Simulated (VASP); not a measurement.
# CaC3 (Pm-3m) in VASP: single point with PBE

Aim: the single point of CaC3 with PBE.

Program: VASP 6.6.1. These are calculated values, not measurements. Logs are shortened: lines on timing, memory, paths and dates and some standing lists are left out, and cuts for length are marked.

## 1. The cell of the first run

It takes space group Pm-3m (No. 221, cubic). Conventional cell: a = 3.796 Å, b = 3.796 Å, c = 3.796 Å, α = 90.00°, β = 90.00°, γ = 90.00°. Ca (site symmetry m-3m) has 12 C at 2.68 Å as nearest neighbours. C (site symmetry 4/mmm) has 4 Ca at 2.68 Å and 8 C at 2.68 Å as nearest neighbours.

## 2. Single point, PBE (Pb replaced by C, lengths x 0.795, strained and moved within the space group)

Contents of INCAR:

```
ALGO = Normal
EDIFF = 1E-6
ENCUT = 520
GGA = PE
ISIF = 2
ISMEAR = 0
LASPH = True
LCHARG = False
LREAL = False
LWAVE = False
NBANDS = 19
NELM = 100
PREC = Accurate
SIGMA = 0.1
```

Contents of KPOINTS:

```
k-points
0
Gamma
  12 12 12
```

Contents of POSCAR:

```
CaC3
1.0
    3.7957244357      0.0000000000      0.0000000000
    0.0000000000      3.7957244357      0.0000000000
    0.0000000000      0.0000000000      3.7957244357
Ca C
1 3
Direct
    0.0000000000      0.0000000000      0.0000000000
    0.0000000000      0.5000000000      0.5000000000
    0.5000000000      0.0000000000      0.5000000000
    0.5000000000      0.5000000000      0.0000000000
```

Potentials or basis: VASP PAW PBE potentials, release 64 (Ca_sv, C).

Started as:

```
> cat potpaw_PBE.64/Ca_sv/POTCAR potpaw_PBE.64/C/POTCAR > POTCAR
> mpirun -np 1 vasp_std > vasp.out
```

OUTCAR:

```text
EDIFF = 1E-6
   ENCUT = 520
   GGA = PE
   ISIF = 2
   ISMEAR = 0
   LASPH = True
   LREAL = False
   NELM = 100
   PREC = Accurate

 ion  position               nearest neighbor table
   1  0.000  0.000  0.000-
   2  0.000  0.500  0.500-
   3  0.500  0.000  0.500-
   4  0.500  0.500  0.000-

  LATTYP: Found a simple cubic cell.
 ALAT       =     3.7957244357

  Lattice vectors:

 A1 = (   3.7957244357,   0.0000000000,   0.0000000000)
 A2 = (   0.0000000000,   3.7957244357,   0.0000000000)
 A3 = (   0.0000000000,   0.0000000000,   3.7957244357)

Analysis of symmetry for initial positions (statically):
=====================================================================
 Subroutine PRICEL returns:
 Original cell was already a primitive cell.

 Routine SETGRP: Setting up the symmetry group for a
 simple cubic supercell.

 Subroutine GETGRP returns: Found 48 space group operations
 (whereof 48 operations were pure point group operations)
 out of a pool of 48 trial point group operations.

The static configuration has the point symmetry O_h .

Analysis of symmetry for dynamics (positions and initial velocities):
=====================================================================
 Subroutine PRICEL returns:
 Original cell was already a primitive cell.

 Routine SETGRP: Setting up the symmetry group for a
 simple cubic supercell.

 Subroutine GETGRP returns: Found 48 space group operations
 (whereof 48 operations were pure point group operations)
 out of a pool of 48 trial point group operations.

The dynamic configuration has the point symmetry O_h .

 Subroutine INISYM returns: Found 48 space group operations
 (whereof 48 operations are pure point group operations),
 and found     1 'primitive' translations

----------------------------------------------------------------------------------------

                                     Primitive cell

  volume of cell :      54.6870

  direct lattice vectors                    reciprocal lattice vectors
     3.795724436  0.000000000  0.000000000     0.263454320  0.000000000  0.000000000
     0.000000000  3.795724436  0.000000000     0.000000000  0.263454320  0.000000000
     0.000000000  0.000000000  3.795724436     0.000000000  0.000000000  0.263454320

  length of vectors
     3.795724436  3.795724436  3.795724436     0.263454320  0.263454320  0.263454320

  position of ions in fractional coordinates (direct lattice)
     0.000000000  0.000000000  0.000000000
     0.000000000  0.500000000  0.500000000
     0.500000000  0.000000000  0.500000000
     0.500000000  0.500000000  0.000000000

  ion indices of the primitive-cell ions
   primitive index   ion index
                 1           1
                 2           2
                 3           3
                 4           4

----------------------------------------------------------------------------------------

 KPOINTS: k-points

Automatic generation of k-mesh.
 Grid dimensions read from file:
 generate k-points for:   12   12   12

 Generating k-lattice:

  Cartesian coordinates                     Fractional coordinates (reciprocal lattice)
     0.021954527  0.000000000  0.000000000     0.083333333  0.000000000  0.000000000
     0.000000000  0.021954527  0.000000000     0.000000000  0.083333333  0.000000000
     0.000000000  0.000000000  0.021954527     0.000000000  0.000000000  0.083333333

  Length of vectors
     0.021954527  0.021954527  0.021954527

  Shift w.r.t. Gamma in fractional coordinates (k-lattice)
     0.000000000  0.000000000  0.000000000

 Subroutine IBZKPT returns following result:
 ===========================================

 Found     84 irreducible k-points:

 Following reciprocal coordinates:
            Coordinates               Weight
  0.000000  0.000000  0.000000      1.000000
  0.083333  0.000000  0.000000      6.000000
  0.166667  0.000000  0.000000      6.000000
  0.250000  0.000000  0.000000      6.000000
  0.333333  0.000000  0.000000      6.000000
  0.416667  0.000000  0.000000      6.000000
[... 16 lines left out ...]
  0.333333  0.333333  0.000000     12.000000
  0.416667  0.333333  0.000000     24.000000
 [... further k-points ...]
   k-points           NKPTS =     84   k-points in BZ     NKDIM =     84   number of bands    NBANDS=     19
   number of dos      NEDOS =    301   number of ions     NIONS =      4
   total plane-waves  NPLWV =  21952
   dimension x,y,z NGX =    28 NGY =   28 NGZ =   28
   dimension x,y,z NGXF=    56 NGYF=   56 NGZF=   56
   ions per type =               1   3
   NGX,Y,Z   is equivalent  to a cutoff of  12.26, 12.26, 12.26 a.u.
   NGXF,Y,Z  is equivalent  to a cutoff of  24.53, 24.53, 24.53 a.u.
 SYSTEM =  unknown system
   PREC   = accura    normal or accurate (medium, high low for compatibility)
   ISTART =      0    job   : 0-new  1-cont  2-samecut
   ICHARG =      2    charge: 1-file 2-atom 10-const
   ISPIN  =      1    spin polarized calculation?
   LNONCOLLINEAR =      F non collinear calculations
   LSORBIT =      F    spin-orbit coupling
   LASPH  =      T    aspherical Exc in radial PAW
   ENCUT  =  520.0 eV  38.22 Ry    6.18 a.u.   7.06  7.06  7.06*2*pi/ulx,y,z
   NELM   =    100;   NELMIN=  2; NELMDL= -5     # of ELM steps
   EDIFF  = 0.1E-05   stopping-criterion for ELM
   LREAL  =      F    real-space projection
   EDIFFG = 0.1E-04   stopping-criterion for IOM
   NSW    =      0    number of steps for IOM
   IBRION =     -1    ionic relax: 0-MD 1-quasi-New 2-CG
   NFREE  =      0    steps in history (QN), initial steepest desc. (CG)
   ISIF   =      2    stress and relaxation
   ISYM   =      2    0-nonsym 1-usesym 2-fastsym
   POTIM  = 0.5000    time-step for ionic-motion
   TEBEG  =    0.0;   TEEND  =   0.0 temperature during run
   PSTRESS=    0.0 pullay stress
   NELECT =      22.0000    total number of electrons
   NUPDOWN=      -1.0000    fix difference up-down
   EMIN   =  10.00;   EMAX   =-10.00  energy-range for DOS
   EFERMI =   0.00;   METHOD = LEGACY
   ISMEAR =     0;   SIGMA  =   0.10  broadening in eV -4-tet -1-fermi 0-gaus
   EFERMI_NEDOS =   21; number of points for ismear=-14 and -15
   IALGO  =     38    algorithm
   IMIX   =      4    mixing-type and parameters
     AMIX     =   0.40;   BMIX     =  1.00
     AMIX_MAG =   1.60;   BMIX_MAG =  1.00
  volume/ion in A,a.u.               =      13.67        92.26
  Fermi-wavevector in a.u.,A,eV,Ry     =   1.208522  2.283774 19.871638  1.460524
  Thomas-Fermi vector in A             =   2.344127
   LORBIT       =      0    0 simple, 1 ext, 2 COOP (PROOUT), +10 PAW based schemes
   GGA     = PE    functional components
   LHFCALC =     F    Hartree Fock is set to
   AEXX    =    0.0000 exact exchange contribution
   IVDW    =     0    specifies the selected vdW correction
   LEPSILON=     F    determine dielectric tensor
   LRPA    =     F    only Hartree local field effects (RPA)
 non-spin polarized calculation
 Gauss-broadening in eV      SIGMA  =   0.10
  energy-cutoff  :      520.00
  volume of cell :       54.69
 maximum number of plane-waves:      1492
   NGX = 15   NGY = 15   NGZ = 15

 number of electron      22.0000004 magnetization

 Free energy of the ion-electron system (eV)
  ---------------------------------------------------
  ext. energy  EPLUGINS =         0.00000000
  ---------------------------------------------------
  free energy    TOTEN  =       -18.16995215 eV

  energy without entropy =      -18.16266979  energy(sigma->0) =      -18.16631097

 E-fermi :   2.8324     XC(G=0): -10.4249

 val. band max:        2.7966888279   @ k =   0.5000   0.0000   0.0000
 cond. band min:       2.8349583172   @ k =   0.4167   0.1667   0.0000
 fundamental gap:      0.0382694893
 Fermi energy:         2.8324088052

 k-point     1 :       0.0000    0.0000    0.0000
  band No.  band energies     occupation
      1     -35.9075      2.00000
      2     -16.9570      2.00000
      3     -16.9570      2.00000
      4     -16.9570      2.00000
      5      -9.0073      2.00000
      6      -4.0745      2.00000
[... 11 lines left out ...]
     18       8.0137      0.00000
     19       8.8678      0.00000

 k-point     2 :       0.0833    0.0000    0.0000
  band No.  band energies     occupation
      1     -35.9069      2.00000
      2     -16.9710      2.00000
      3     -16.9556      2.00000
      4     -16.9556      2.00000
      5      -8.9444      2.00000
      6      -4.2086      2.00000
[... 11 lines left out ...]
     18       8.2357      0.00000
     19       8.8872      0.00000

 k-point     3 :       0.1667    0.0000    0.0000
  band No.  band energies     occupation
      1     -35.9051      2.00000
      2     -17.0088      2.00000
      3     -16.9516      2.00000
      4     -16.9516      2.00000
      5      -8.7600      2.00000
      6      -4.5720      2.00000
[... 11 lines left out ...]
     18       8.7705      0.00000
     19       8.9294      0.00000

 k-point     4 :       0.2500    0.0000    0.0000
  band No.  band energies     occupation
      1     -35.9027      2.00000
      2     -17.0596      2.00000
      3     -16.9461      2.00000
      4     -16.9461      2.00000
      5      -8.4658      2.00000
      6      -5.0824      2.00000
[... 11 lines left out ...]
     18       8.9929      0.00000
     19       9.3992      0.00000

 k-point     5 :       0.3333    0.0000    0.0000
  band No.  band energies     occupation
      1     -35.9003      2.00000
      2     -17.1095      2.00000
      3     -16.9407      2.00000
      4     -16.9407      2.00000
      5      -8.0824      2.00000
      6      -5.6579      2.00000
[... 11 lines left out ...]
     18       9.1547      0.00000
     19       9.9590      0.00000

 k-point     6 :       0.4167    0.0000    0.0000
  band No.  band energies     occupation
      1     -35.8986      2.00000
      2     -17.1454      2.00000
      3     -16.9367      2.00000
      4     -16.9367      2.00000
      5      -7.6532      2.00000
      6      -6.2159      2.00000
[... 11 lines left out ...]
     18       9.5231      0.00000
     19      10.3402      0.00000

 k-point     7 :       0.5000    0.0000    0.0000
  band No.  band energies     occupation
      1     -35.8979      2.00000
      2     -17.1585      2.00000
      3     -16.9352      2.00000
      4     -16.9352      2.00000
      5      -7.3811      2.00000
      6      -6.5330      2.00000
[... 11 lines left out ...]
     18       9.6772      0.00000
     19      10.4749      0.00000

 k-point     8 :       0.0833    0.0833    0.0000
  band No.  band energies     occupation
      1     -35.9062      2.00000
      2     -16.9715      2.00000
      3     -16.9673      2.00000
      4     -16.9541      2.00000
      5      -8.8825      2.00000
      6      -4.2536      2.00000
[... 256 lines left out ...]
 k-point    20 :       0.3333    0.2500    0.0000
  band No.  band energies     occupation
      1     -35.8956      2.00000
      2     -17.0895      2.00000
      3     -17.0322      2.00000
      4     -16.9305      2.00000
      5      -7.6542      2.00000
      6      -5.4472      2.00000
[... 11 lines left out ...]
     18       9.9942      0.00000
     19      10.1076      0.00000

 k-point    21 :       0.4167    0.2500    0.0000
  band No.  band energies     occupation
      1     -35.8939      2.00000
      2     -17.1226      2.00000
      3     -17.0264      2.00000
      4     -16.9267      2.00000
      5      -7.2853      2.00000
      6      -5.9087      2.00000
[... 11 lines left out ...]
     18      10.1532      0.00000
     19      10.2986      0.00000

 k-point    22 :       0.5000    0.2500    0.0000
  band No.  band energies     occupation
      1     -35.8933      2.00000
      2     -17.1347      2.00000
      3     -17.0241      2.00000
      4     -16.9253      2.00000
      5      -7.0657      2.00000
      6      -6.1661      2.00000
[... 11 lines left out ...]
     18      10.1665      0.00000
     19      10.4347      0.00000

 k-point    23 :       0.3333    0.3333    0.0000
  band No.  band energies     occupation
      1     -35.8933      2.00000
      2     -17.0841      2.00000
      3     -17.0723      2.00000
      4     -16.9254      2.00000
      5      -7.3519      2.00000
      6      -5.4322      2.00000
[... 11 lines left out ...]
     18      10.2967      0.00000
     19      10.5860      0.00000

 k-point    24 :       0.4167    0.3333    0.0000
  band No.  band energies     occupation
      1     -35.8916      2.00000
      2     -17.1111      2.00000
      3     -17.0702      2.00000
      4     -16.9217      2.00000
      5      -7.0213      2.00000
      6      -5.7369      2.00000
[... 11 lines left out ...]
     18      10.5142      0.00000
     19      10.5542      0.00000

 [... further k-points ...]
[... 5 lines left out ...]
  --------------------------------------------------------------------------------------
  -------------------------------------------------------------------------------------
  Total       -5.1963569     -5.1963569     -5.1963569     -0.0000000     -0.0000000      0.0000000
  in kB     -152.2388624   -152.2388624   -152.2388624     -0.0000000     -0.0000000      0.0000000
  external PRESSURE =    -152.2388624 kB  Pullay stress =       0.0000000 kB

 VOLUME and BASIS-vectors are now :
 -----------------------------------------------------------------------------
  energy-cutoff  :      520.00
  volume of cell :       54.69
      direct lattice vectors                 reciprocal lattice vectors
     3.795724436  0.000000000  0.000000000     0.263454320  0.000000000  0.000000000
     0.000000000  3.795724436  0.000000000     0.000000000  0.263454320  0.000000000
     0.000000000  0.000000000  3.795724436     0.000000000  0.000000000  0.263454320

 POSITION                                       TOTAL-FORCE (eV/Angst)
 -----------------------------------------------------------------------------------
      0.00000      0.00000      0.00000         0.000000      0.000000      0.000000
      0.00000      1.89786      1.89786         0.000000      0.000000      0.000000
      1.89786      0.00000      1.89786         0.000000      0.000000      0.000000
      1.89786      1.89786      0.00000         0.000000      0.000000      0.000000
 -----------------------------------------------------------------------------------
    total drift:                                0.000000      0.000000      0.000000

  FREE ENERGIE OF THE ION-ELECTRON SYSTEM (eV)
  ---------------------------------------------------
  free  energy   TOTEN  =       -18.1699521512 eV

  energy  without entropy=      -18.1626697931  energy(sigma->0) =      -18.16631097
```

Wall time 47 s (1 thread of AMD EPYC 7R43 (Zen 3), shared host); peak memory 0.18 GiB.

What came out:

* Free energy: -18.1700 eV
* Pressure: -15.2 GPa
* Band gap on the k mesh: none (metal or under the smearing width)

Caveat: so large a pressure means that the cell lies far from this level's equilibrium, or that cutoff or potentials fall short.
